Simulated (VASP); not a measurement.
# K3Ba (Fm-3m) in VASP: single point with r2SCAN

Aim: the single point of K3Ba with r2SCAN.

Program: VASP 6.6.1. These are calculated values, not measurements. Logs are shortened: lines on timing, memory, paths and dates and some standing lists are left out, and cuts for length are marked.

## Step 1: The cell of the first run

Symmetry: Fm-3m, No. 225, cubic system. Conventional cell: a = 10.610 Å, b = 10.610 Å, c = 10.610 Å, α = 90.00°, β = 90.00°, γ = 90.00°.

## Step 2: Single point, r2SCAN

The input, POSCAR:

```
K3Ba
1.0
    0.0000000000      5.3051004524      5.3051004524
    5.3051004524      0.0000000000      5.3051004524
    5.3051004524      5.3051004524      0.0000000000
K Ba
3 1
Direct
    0.2500000000      0.2500000000      0.2500000000
    0.7500000000      0.7500000000      0.7500000000
    0.5000000000      0.5000000000      0.5000000000
    0.0000000000      0.0000000000      0.0000000000
```

The input, INCAR.step1:

```
SYSTEM = K3Ba
PREC = Accurate
ENCUT = 520
ISMEAR = 1
SIGMA = 0.05
LREAL = .FALSE.
LASPH = .TRUE.
NELM = 80
NBANDS = 26
GGA = PE
ALGO = Normal
EDIFF = 1E-4
LWAVE = .TRUE.
LCHARG = .FALSE.
```

The input, INCAR.step2:

```
SYSTEM = K3Ba
PREC = Accurate
ENCUT = 520
EDIFF = 1E-7
ISMEAR = 1
SIGMA = 0.05
LREAL = .FALSE.
LASPH = .TRUE.
NELM = 80
ALGO = Normal
ISIF = 2
LWAVE = .FALSE.
LCHARG = .FALSE.
METAGGA = R2SCAN
LMIXTAU = .TRUE.
NBANDS = 26
ISTART = 1
```

The input, KPOINTS:

```
regular mesh
0
G
  8 8 8
  0 0 0
```

Potentials or basis: VASP PAW PBE potentials, release 64 (K_sv, Ba_sv).

Launch:

```
$ cat potpaw_PBE.64/K_sv/POTCAR potpaw_PBE.64/Ba_sv/POTCAR > POTCAR
$ cp INCAR.step1 INCAR
$ mpirun -np 1 vasp_std > vasp.out
$ cp INCAR.step2 INCAR
$ mpirun -np 1 vasp_std > vasp.out
```

OUTCAR:

```text
SYSTEM = K3Ba
   PREC = Accurate
   ENCUT = 520
   EDIFF = 1E-7
   ISMEAR = 1
   LREAL = .FALSE.
   LASPH = .TRUE.
   NELM = 80
   ISIF = 2
   METAGGA = R2SCAN
   ISTART = 1

 ion  position               nearest neighbor table
   1  0.250  0.250  0.250-
   2  0.750  0.750  0.750-
   3  0.500  0.500  0.500-
   4  0.000  0.000  0.000-

  LATTYP: Found a face centered cubic cell.
 ALAT       =    10.6102009048

  Lattice vectors:

 A1 = (   0.0000000000,   5.3051004524,   5.3051004524)
 A2 = (   5.3051004524,   0.0000000000,   5.3051004524)
 A3 = (   5.3051004524,   5.3051004524,   0.0000000000)

Analysis of symmetry for initial positions (statically):
=====================================================================
 Subroutine PRICEL returns:
 Original cell was already a primitive cell.

 Routine SETGRP: Setting up the symmetry group for a
 face centered cubic supercell.

 Subroutine GETGRP returns: Found 48 space group operations
 (whereof 48 operations were pure point group operations)
 out of a pool of 48 trial point group operations.

The static configuration has the point symmetry O_h .

Analysis of symmetry for dynamics (positions and initial velocities):
=====================================================================
 Subroutine PRICEL returns:
 Original cell was already a primitive cell.

 Routine SETGRP: Setting up the symmetry group for a
 face centered cubic supercell.

 Subroutine GETGRP returns: Found 48 space group operations
 (whereof 48 operations were pure point group operations)
 out of a pool of 48 trial point group operations.

The dynamic configuration has the point symmetry O_h .

 Subroutine INISYM returns: Found 48 space group operations
 (whereof 48 operations are pure point group operations),
 and found     1 'primitive' translations

----------------------------------------------------------------------------------------

                                     Primitive cell

  volume of cell :     298.6145

  direct lattice vectors                    reciprocal lattice vectors
     0.000000000  5.305100452  5.305100452    -0.094248922  0.094248922  0.094248922
     5.305100452  0.000000000  5.305100452     0.094248922 -0.094248922  0.094248922
     5.305100452  5.305100452  0.000000000     0.094248922  0.094248922 -0.094248922

  length of vectors
     7.502545010  7.502545010  7.502545010     0.163243922  0.163243922  0.163243922

  position of ions in fractional coordinates (direct lattice)
     0.250000000  0.250000000  0.250000000
     0.750000000  0.750000000  0.750000000
     0.500000000  0.500000000  0.500000000
     0.000000000  0.000000000  0.000000000

  ion indices of the primitive-cell ions
   primitive index   ion index
                 1           1
                 2           2
                 3           3
                 4           4

----------------------------------------------------------------------------------------

 KPOINTS: regular mesh

Automatic generation of k-mesh.
 Grid dimensions read from file:
 generate k-points for:    8    8    8

 Generating k-lattice:

  Cartesian coordinates                     Fractional coordinates (reciprocal lattice)
    -0.011781115  0.011781115  0.011781115     0.125000000  0.000000000  0.000000000
     0.011781115 -0.011781115  0.011781115     0.000000000  0.125000000  0.000000000
     0.011781115  0.011781115 -0.011781115     0.000000000  0.000000000  0.125000000

  Length of vectors
     0.020405490  0.020405490  0.020405490

  Shift w.r.t. Gamma in fractional coordinates (k-lattice)
     0.000000000  0.000000000  0.000000000

 Subroutine IBZKPT returns following result:
 ===========================================

 Found     29 irreducible k-points:

 Following reciprocal coordinates:
            Coordinates               Weight
  0.000000  0.000000  0.000000      1.000000
  0.125000  0.000000  0.000000      8.000000
  0.250000  0.000000  0.000000      8.000000
  0.375000  0.000000  0.000000      8.000000
  0.500000  0.000000  0.000000      4.000000
  0.125000  0.125000  0.000000      6.000000
[... 16 lines left out ...]
  0.500000  0.250000  0.125000     48.000000
 -0.375000  0.250000  0.125000     24.000000
 [... further k-points ...]
   k-points           NKPTS =     29   k-points in BZ     NKDIM =     29   number of bands    NBANDS=     26
   number of dos      NEDOS =    301   number of ions     NIONS =      4
   total plane-waves  NPLWV = 175616
   dimension x,y,z NGX =    56 NGY =   56 NGZ =   56
   dimension x,y,z NGXF=   112 NGYF=  112 NGZF=  112
   ions per type =               3   1
   NGX,Y,Z   is equivalent  to a cutoff of  12.41, 12.41, 12.41 a.u.
   NGXF,Y,Z  is equivalent  to a cutoff of  24.82, 24.82, 24.82 a.u.
 SYSTEM =  K3Ba
   PREC   = accura    normal or accurate (medium, high low for compatibility)
   ISTART =      1    job   : 0-new  1-cont  2-samecut
   ICHARG =      0    charge: 1-file 2-atom 10-const
   ISPIN  =      1    spin polarized calculation?
   LNONCOLLINEAR =      F non collinear calculations
   LSORBIT =      F    spin-orbit coupling
   LASPH  =      T    aspherical Exc in radial PAW
   ENCUT  =  520.0 eV  38.22 Ry    6.18 a.u.  13.95 13.95 13.95*2*pi/ulx,y,z
   NELM   =     80;   NELMIN=  2; NELMDL=  0     # of ELM steps
   EDIFF  = 0.1E-06   stopping-criterion for ELM
   LREAL  =      F    real-space projection
   EDIFFG = 0.1E-05   stopping-criterion for IOM
   NSW    =      0    number of steps for IOM
   IBRION =     -1    ionic relax: 0-MD 1-quasi-New 2-CG
   NFREE  =      0    steps in history (QN), initial steepest desc. (CG)
   ISIF   =      2    stress and relaxation
   ISYM   =      2    0-nonsym 1-usesym 2-fastsym
   POTIM  = 0.5000    time-step for ionic-motion
   TEBEG  =    0.0;   TEEND  =   0.0 temperature during run
   PSTRESS=    0.0 pullay stress
   NELECT =      37.0000    total number of electrons
   NUPDOWN=      -1.0000    fix difference up-down
   EMIN   =  10.00;   EMAX   =-10.00  energy-range for DOS
   EFERMI =   0.00;   METHOD = LEGACY
   ISMEAR =     1;   SIGMA  =   0.05  broadening in eV -4-tet -1-fermi 0-gaus
   EFERMI_NEDOS =   21; number of points for ismear=-14 and -15
   IALGO  =     38    algorithm
   IMIX   =      4    mixing-type and parameters
     AMIX     =   0.40;   BMIX     =  1.00
     AMIX_MAG =   1.60;   BMIX_MAG =  1.00
  volume/ion in A,a.u.               =      74.65       503.79
  Fermi-wavevector in a.u.,A,eV,Ry     =   0.816153  1.542306  9.062927  0.666106
  Thomas-Fermi vector in A             =   1.926370
   LORBIT       =      0    0 simple, 1 ext, 2 COOP (PROOUT), +10 PAW based schemes
   METAGGA = R2SCAN    functional components
   LHFCALC =     F    Hartree Fock is set to
   AEXX    =    0.0000 exact exchange contribution
   IVDW    =     0    specifies the selected vdW correction
   LEPSILON=     F    determine dielectric tensor
   LRPA    =     F    only Hartree local field effects (RPA)
 non-spin polarized calculation
 Methfessel and Paxton  Order N= 1 SIGMA  =   0.05
  energy-cutoff  :      520.00
  volume of cell :      298.61
 maximum number of plane-waves:      8080
   NGX = 27   NGY = 27   NGZ = 27

 number of electron      37.0000004 magnetization

 Free energy of the ion-electron system (eV)
  ---------------------------------------------------
  ext. energy  EPLUGINS =         0.00000000
  ---------------------------------------------------
  free energy    TOTEN  =       -43.96509666 eV

  energy without entropy =      -43.96507233  energy(sigma->0) =      -43.96508855

 E-fermi :   0.2248     XC(G=0):  -6.2708

 val. band max:        0.2142549038   @ k =   0.3750   0.2500   0.1250
 cond. band min:       0.2412899452   @ k =   0.5000   0.2500   0.1250
 fundamental gap:      0.0270350414
 Fermi energy:         0.2248098656

 k-point     1 :       0.0000    0.0000    0.0000
  band No.  band energies     occupation
      1     -33.1287      2.00000
      2     -33.0909      2.00000
      3     -33.0904      2.00000
      4     -30.9561      2.00000
      5     -15.8409      2.00000
      6     -15.8409      2.00000
[... 18 lines left out ...]
     25       1.7703      0.00000
     26       3.7605      0.00000

 k-point     2 :       0.1250    0.0000    0.0000
  band No.  band energies     occupation
      1     -33.1287      2.00000
      2     -33.0909      2.00000
      3     -33.0904      2.00000
      4     -30.9561      2.00000
      5     -15.8414      2.00000
      6     -15.8414      2.00000
[... 18 lines left out ...]
     25       1.7997      0.00000
     26       3.4719      0.00000

 k-point     3 :       0.2500    0.0000    0.0000
  band No.  band energies     occupation
      1     -33.1286      2.00000
      2     -33.0909      2.00000
      3     -33.0905      2.00000
      4     -30.9561      2.00000
      5     -15.8427      2.00000
      6     -15.8427      2.00000
[... 18 lines left out ...]
     25       1.8126      0.00000
     26       2.9592      0.00000

 k-point     4 :       0.3750    0.0000    0.0000
  band No.  band energies     occupation
      1     -33.1286      2.00000
      2     -33.0908      2.00000
      3     -33.0906      2.00000
      4     -30.9561      2.00000
      5     -15.8438      2.00000
      6     -15.8438      2.00000
[... 18 lines left out ...]
     25       1.6968      0.00000
     26       2.5367      0.00000
[... 496 lines left out ...]
      1     -33.1286      2.00000
      2     -33.0909      2.00000
      3     -33.0905      2.00000
      4     -30.9561      2.00000
      5     -15.8460      2.00000
      6     -15.8459      2.00000
[... 18 lines left out ...]
     25       1.7916      0.00000
     26       2.9888      0.00000

 k-point    23 :       0.5000    0.2500    0.1250
  band No.  band energies     occupation
      1     -33.1285      2.00000
      2     -33.0908      2.00000
      3     -33.0906      2.00000
      4     -30.9561      2.00000
      5     -15.8472      2.00000
      6     -15.8460      2.00000
[... 18 lines left out ...]
     25       1.7620      0.00000
     26       2.8371      0.00000

 k-point    24 :      -0.3750    0.2500    0.1250
  band No.  band energies     occupation
      1     -33.1285      2.00000
      2     -33.0907      2.00000
      3     -33.0907      2.00000
      4     -30.9561      2.00000
      5     -15.8476      2.00000
      6     -15.8454      2.00000
[... 18 lines left out ...]
     25       1.7060      0.00000
     26       2.7882      0.00000

 [... further k-points ...]

------------------------ aborting loop because EDIFF is reached ----------------------------------------

  FORCE on cell =-STRESS in cart. coord.  units (eV):
  Direction    XX          YY          ZZ          XY          YZ          ZX
  --------------------------------------------------------------------------------------
  -------------------------------------------------------------------------------------
  Total       -0.0141620     -0.0141620     -0.0141620     -0.0000000      0.0000000      0.0000000
  in kB       -0.0759846     -0.0759846     -0.0759846     -0.0000000      0.0000000      0.0000000
  external PRESSURE =      -0.0759846 kB  Pullay stress =       0.0000000 kB

 VOLUME and BASIS-vectors are now :
 -----------------------------------------------------------------------------
  energy-cutoff  :      520.00
  volume of cell :      298.61
      direct lattice vectors                 reciprocal lattice vectors
     0.000000000  5.305100452  5.305100452    -0.094248922  0.094248922  0.094248922
     5.305100452  0.000000000  5.305100452     0.094248922 -0.094248922  0.094248922
     5.305100452  5.305100452  0.000000000     0.094248922  0.094248922 -0.094248922

 POSITION                                       TOTAL-FORCE (eV/Angst)
 -----------------------------------------------------------------------------------
      2.65255      2.65255      2.65255        -0.000000     -0.000000     -0.000000
      7.95765      7.95765      7.95765         0.000000      0.000000      0.000000
      5.30510      5.30510      5.30510        -0.000000     -0.000000     -0.000000
      0.00000      0.00000      0.00000        -0.000000     -0.000000     -0.000000
 -----------------------------------------------------------------------------------
    total drift:                                0.000000      0.000000      0.000000

  FREE ENERGIE OF THE ION-ELECTRON SYSTEM (eV)
  ---------------------------------------------------
  free  energy   TOTEN  =       -43.9650966582 eV

  energy  without entropy=      -43.9650723250  energy(sigma->0) =      -43.96508855
```

Wall time 32 min (1 thread of Intel Xeon Platinum 8259CL at 2.50GHz (Skylake/Cascade Lake), shared host); peak memory 0.59 GiB.

Results:

```
Free energy            : -43.9651 eV
Pressure               : 0.0 GPa
Band gap on the k mesh : zero (an odd number of electrons rules out a gap without spin polarisation)
```

Caveat: the PAW data sets were made with another functional, which shifts forces and pressure a little; spin-orbit coupling is left out, which moves the levels of the heavy elements.

The gap in the log of VASP goes by the Fermi energy; the results here count the filled bands.